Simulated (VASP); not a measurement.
# Band gap of MgF2 (Sellaite) at several levels of theory, part 2 of 2

How does the band gap of MgF2 (Sellaite) depend on the functional? The starting structure is a measured crystal structure from the Crystallography Open Database. Cell and atoms stay as given. Meshes and data sets differ where the inputs say so.

VASP 6.6.1.

Results so far: LDA 6.867 eV; PBE 7.209 eV; r2SCAN 8.120 eV.

## Step 5: Bands with TB-mBJ

Level of this step: TB-mBJ; plane waves and PAW (Mg, F) (VASP).

TB-mBJ is a local potential fitted to gaps: it costs far less than a hybrid but gives no energy. Its energies, forces and stress mean nothing.

INCAR

```
SYSTEM = MgF2
PREC = Accurate
ENCUT = 460
EDIFF = 1E-06
NELM = 150
ISMEAR = 0
SIGMA = 0.03
LREAL = .FALSE.
ALGO = Normal
METAGGA = MBJ
LASPH = .TRUE.
NBANDS = 32
LORBIT = 11
LWAVE = .FALSE.
LCHARG = .FALSE.
KPAR = 8
```

POSCAR

```
MgF2
1.0
    4.6213000000      0.0000000000      0.0000000000
    0.0000000000      4.6213000000      0.0000000000
    0.0000000000      0.0000000000      3.0159000000
Mg F
2 4
Direct
    0.5000000000      0.5000000000      0.5000000000
    0.0000000000      0.0000000000      0.0000000000
    0.8028000000      0.1972000000      0.5000000000
    0.6972000000      0.6972000000      0.0000000000
    0.1972000000      0.8028000000      0.5000000000
    0.3028000000      0.3028000000      0.0000000000
```

KPOINTS

```
Automatic mesh
0
Gamma
6 6 8
0 0 0
```

KPOINTS_OPT

```
Line mode
8
Line-mode
Reciprocal
  0.00000000   0.00000000   0.00000000 GAMMA
  0.00000000   0.50000000   0.00000000 X

  0.00000000   0.50000000   0.00000000 X
  0.50000000   0.50000000   0.00000000 M

  0.50000000   0.50000000   0.00000000 M
  0.00000000   0.00000000   0.00000000 GAMMA

  0.00000000   0.00000000   0.00000000 GAMMA
  0.00000000   0.00000000   0.50000000 Z

  0.00000000   0.00000000   0.50000000 Z
  0.00000000   0.50000000   0.50000000 R

  0.00000000   0.50000000   0.50000000 R
  0.50000000   0.50000000   0.50000000 A

  0.50000000   0.50000000   0.50000000 A
  0.00000000   0.00000000   0.50000000 Z

  0.00000000   0.50000000   0.00000000 X
  0.00000000   0.50000000   0.50000000 R

  0.50000000   0.50000000   0.00000000 M
  0.50000000   0.50000000   0.50000000 A
```

Potentials, in the order of the species: Mg and F (PBE family, release 64).

Run with:

```bash
mpirun -np 8 vasp_std
```

Output:

```text
[banner, memory and clock lines left out]
running    8 mpi-ranks, on    1 nodes
[...]
[... a notice as in an earlier step ...]

 [... a notice as in an earlier step ...]

 LDA part: xc-table for (None), standard interpolation
 POSCAR, INCAR and KPOINTS ok, starting setup
[...]
entering main loop
       N       E                     dE             d eps       ncg     rms          rms(c)
DAV:   1     0.243576673721E+03    0.24358E+03   -0.16073E+04  3408   0.852E+02
DAV:   2     0.791587700084E+02   -0.16442E+03   -0.15962E+03  3864   0.232E+02
DAV:   3     0.734109558466E+02   -0.57478E+01   -0.57277E+01  3904   0.387E+01
DAV:   4     0.733884667155E+02   -0.22489E-01   -0.22489E-01  3416   0.277E+00
[...]
DAV:  46     0.811901136173E+02   -0.12010E-05   -0.41807E-14  1632   0.300E-06    0.119E-06
DAV:  47     0.811901119616E+02   -0.16557E-05    0.52166E-12  1648   0.277E-06    0.247E-07
DAV:  48     0.811901114380E+02   -0.52362E-06   -0.52226E-13  1648   0.165E-06
   1 F= 0.81190111E+02 E0= 0.81190111E+02  d E =-.250411E-23
 Start KPOINTS_OPT (optional k-point list driver)
k-point batch [1-50\72]
       N       E                     dE             ncg
DAV:   1    -0.818191629085E+03   -0.36878E+05     3344
DAV:   2    -0.957822670069E+04   -0.87600E+04     3944
DAV:   3    -0.985157283757E+04   -0.27335E+03     3928
DAV:   4    -0.985308173210E+04   -0.15089E+01     3576
DAV:   5    -0.985309185114E+04   -0.10119E-01     3848
DAV:   6    -0.985309194033E+04   -0.89190E-04     3632
DAV:   7    -0.985309194118E+04   -0.85209E-06     3104
k-point batch [51-72\72]
       N       E                     dE             ncg
DAV:   1     0.258962118741E+05   -0.21987E+05     1512
DAV:   2     0.221486281857E+05   -0.37476E+04     1744
DAV:   3     0.220356256171E+05   -0.11300E+03     1744
DAV:   4     0.220349982889E+05   -0.62733E+00     1576
DAV:   5     0.220349940281E+05   -0.42608E-02     1696
DAV:   6     0.220349939900E+05   -0.38110E-04     1592
DAV:   7     0.220349939896E+05   -0.36952E-06     1344
```

Wall time 39 s (8 MPI ranks of AMD EPYC 9R45, shared host); peak memory 2 GiB.

From OUTCAR (step 5):

```text
  Total      -36.1171934    -36.1171934    -37.4535183      0.0000000      0.0000000      0.0000000
  in kB     -898.4198000   -898.4198000   -931.6610522      0.0000000      0.0000000      0.0000000
  external PRESSURE =    -909.5002174 kB  Pullay stress =       0.0000000 kB

 POSITION                                       TOTAL-FORCE (eV/Angst)
 -----------------------------------------------------------------------------------
      2.31065      2.31065      1.50795        -0.000000      0.000000      0.000000
      0.00000      0.00000      0.00000        -0.000000      0.000000      0.000000
      3.70998      0.91132      1.50795        -0.122916      0.122916      0.000000
      3.22197      3.22197      0.00000         0.122916      0.122916      0.000000
      0.91132      3.70998      1.50795         0.122916     -0.122916      0.000000
      1.39933      1.39933      0.00000        -0.122916     -0.122916     -0.000000
 -----------------------------------------------------------------------------------
    total drift:                                0.000000      0.000000      0.000000

  FREE ENERGIE OF THE ION-ELECTRON SYSTEM (eV)
  ---------------------------------------------------
  free  energy   TOTEN  =        81.1901114380 eV

  energy  without entropy=       81.1901114380  energy(sigma->0) =       81.19011144

[... 2 parts as in an earlier step ...]

[... 1 further part left out ...]
[key lines of the parts left out:]
E-fermi :   0.6504
```

TB-mBJ gives a direct gap of 10.939 eV. The least gap is +4.072 eV from that of LDA.

## Step 6: Bands with HSE06

HSE06 mixes in a quarter of exact exchange at short range, at far higher cost; in semiconductors this cures much of the gap error, while metals seldom gain. This run uses a 3×3×5 mesh. Its starting orbitals come from a semilocal run on the same mesh, not shown.

INCAR

```
SYSTEM = MgF2
PREC = Accurate
ENCUT = 460
EDIFF = 1E-06
NELM = 100
ISMEAR = 0
SIGMA = 0.03
LREAL = .FALSE.
ALGO = Normal
LHFCALC = .TRUE.
AEXX = 0.25
GGA = PE
HFSCREEN = 0.2
LASPH = .TRUE.
NBANDS = 22
PRECFOCK = Fast
LORBIT = 11
LWAVE = .FALSE.
LCHARG = .FALSE.
KPAR = 4
```

POSCAR is that of step 5.

KPOINTS

```
Automatic mesh
0
Gamma
3 3 5
0 0 0
```

KPOINTS_OPT is that of step 5.

Run with:

```bash
mpirun -np 8 vasp_std
```

Output:

```text
[banner, memory and clock lines left out]
running    8 mpi-ranks, on    1 nodes
[...]
[... a notice as in an earlier step ...]

 LDA part: xc-table for (Slater+PW92), standard interpolation
 found WAVECAR, reading the header
 POSCAR, INCAR and KPOINTS ok, starting setup
[...]
reading WAVECAR
 the WAVECAR file was read successfully
 initial charge from wavefunction
 entering main loop
       N       E                     dE             d eps       ncg     rms          rms(c)
DAV:   1    -0.384627782575E+02   -0.38463E+02   -0.18323E+00   396   0.116E+01    0.192E+00
DAV:   2    -0.383852271940E+02    0.77551E-01   -0.12260E-01   444   0.296E+00    0.779E-01
DAV:   3    -0.383746455036E+02    0.10582E-01   -0.71348E-02   462   0.202E+00    0.390E-01
DAV:   4    -0.383756570879E+02   -0.10116E-02   -0.21447E-03   462   0.310E-01    0.278E-01
[...]
DAV:   8    -0.383748795031E+02    0.11857E-04   -0.84230E-06   474   0.252E-02    0.267E-02
DAV:   9    -0.383748770654E+02    0.24377E-05   -0.27585E-06   408   0.156E-02    0.164E-02
DAV:  10    -0.383748768507E+02    0.21467E-06   -0.98383E-07   330   0.107E-02
   1 F= -.38374877E+02 E0= -.38374877E+02  d E =-.972396E-27
 Start KPOINTS_OPT (optional k-point list driver)
k-point batch [1-9\72]
       N       E                     dE             ncg
DAV:   1    -0.476864270217E+03   -0.33067E+04      404
DAV:   2    -0.261753687296E+04   -0.21407E+04      512
DAV:   3    -0.274760827041E+04   -0.13007E+03      468
DAV:   4    -0.274931416782E+04   -0.17059E+01      468
DAV:   5    -0.274932307436E+04   -0.89065E-02      486
DAV:   6    -0.274932312029E+04   -0.45934E-04      450
DAV:   7    -0.274932312066E+04   -0.37095E-06      306
[...]
k-point batch [64-72\72]
       N       E                     dE             ncg
DAV:   1    -0.650902794699E+03   -0.95918E+04      420
DAV:   2    -0.267093762961E+04   -0.20200E+04      482
DAV:   3    -0.277938667102E+04   -0.10845E+03      474
DAV:   4    -0.278075148656E+04   -0.13648E+01      474
DAV:   5    -0.278075754626E+04   -0.60597E-02      504
DAV:   6    -0.278075757826E+04   -0.31998E-04      504
DAV:   7    -0.278075757847E+04   -0.21467E-06      348
```

It took 3.4 min on 8 MPI ranks; peak memory 2.3 GiB; 27 min of CPU time.

OUTCAR, selected parts (step 6):

```text
 POSITION                                       TOTAL-FORCE (eV/Angst)
 -----------------------------------------------------------------------------------
      2.31065      2.31065      1.50795         0.000000      0.000000      0.000000
      0.00000      0.00000      0.00000         0.000000      0.000000      0.000000
      3.70998      0.91132      1.50795        -0.006772      0.006772      0.000000
      3.22197      3.22197      0.00000         0.006772      0.006772      0.000000
      0.91132      3.70998      1.50795         0.006772     -0.006772      0.000000
      1.39933      1.39933      0.00000        -0.006772     -0.006772      0.000000
 -----------------------------------------------------------------------------------
    total drift:                                0.000000     -0.000000      0.000000

  FREE ENERGIE OF THE ION-ELECTRON SYSTEM (eV)
  ---------------------------------------------------
  free  energy   TOTEN  =       -38.3748768507 eV

  energy  without entropy=      -38.3748768507  energy(sigma->0) =      -38.37487685

[... 1 part as in an earlier step ...]

[... 2 further parts left out ...]
[key lines of the parts left out:]
E-fermi :  -2.7111
```

HSE06 gives a direct gap of 9.530 eV. The least gap is +2.663 eV from that of LDA, on another mesh, which alone can move a gap by some hundredths of an eV.

## Step 7: All runs side by side

| level | gap (eV) | least direct gap (eV) | mesh | core minutes |
| --- | --- | --- | --- | --- |
| LDA | 6.867 | 6.867 | 6×6×8 | 1.47 |
| PBE | 7.209 | 7.209 | 6×6×8 | 1.6 |
| r2SCAN | 8.12 | 8.12 | 6×6×8 | 5.6 |
| TB-mBJ | 10.939 | 10.939 | 6×6×8 | 5.2 |
| HSE06 | 9.53 | 9.53 | 3×3×5 | 27.2 |

Core minutes are wall time times ranks of the run shown, on a shared host.

## Step 8: Summary of results

* gap, LDA: 6.867 eV
* gap, PBE: 7.209 eV
* gap, r2SCAN: 8.120 eV
* gap, TB-mBJ: 10.939 eV
* gap, HSE06: 9.530 eV

In words: Without spin-orbit coupling the gap of MgF2 (Sellaite) runs from 6.867 eV (LDA) to 10.939 eV (TB-mBJ). HSE06 gives +2.32 eV from PBE, on another mesh, which alone can move a gap by some hundredths of an eV. TB-mBJ lies +1.41 eV from HSE06, on another mesh, which alone can move a gap by some hundredths of an eV. These are gaps between Kohn-Sham or generalised Kohn-Sham levels of a static lattice, without excitons or temperature. Further runs on this material are not shown.

[Lines on the potential files, build, host, timing and source positions are cut from VASP's logs without a mark.]

[Logs are printed without paths, hosts, clocks, repeated set-up lines and the standing remarks that a program may print on its own settings, such as how far it seeks lower states.]

[Hosts, paths, dates, database ids (printed as entryN), source tags and the programs' standing remarks are cut or masked in the printed files.]
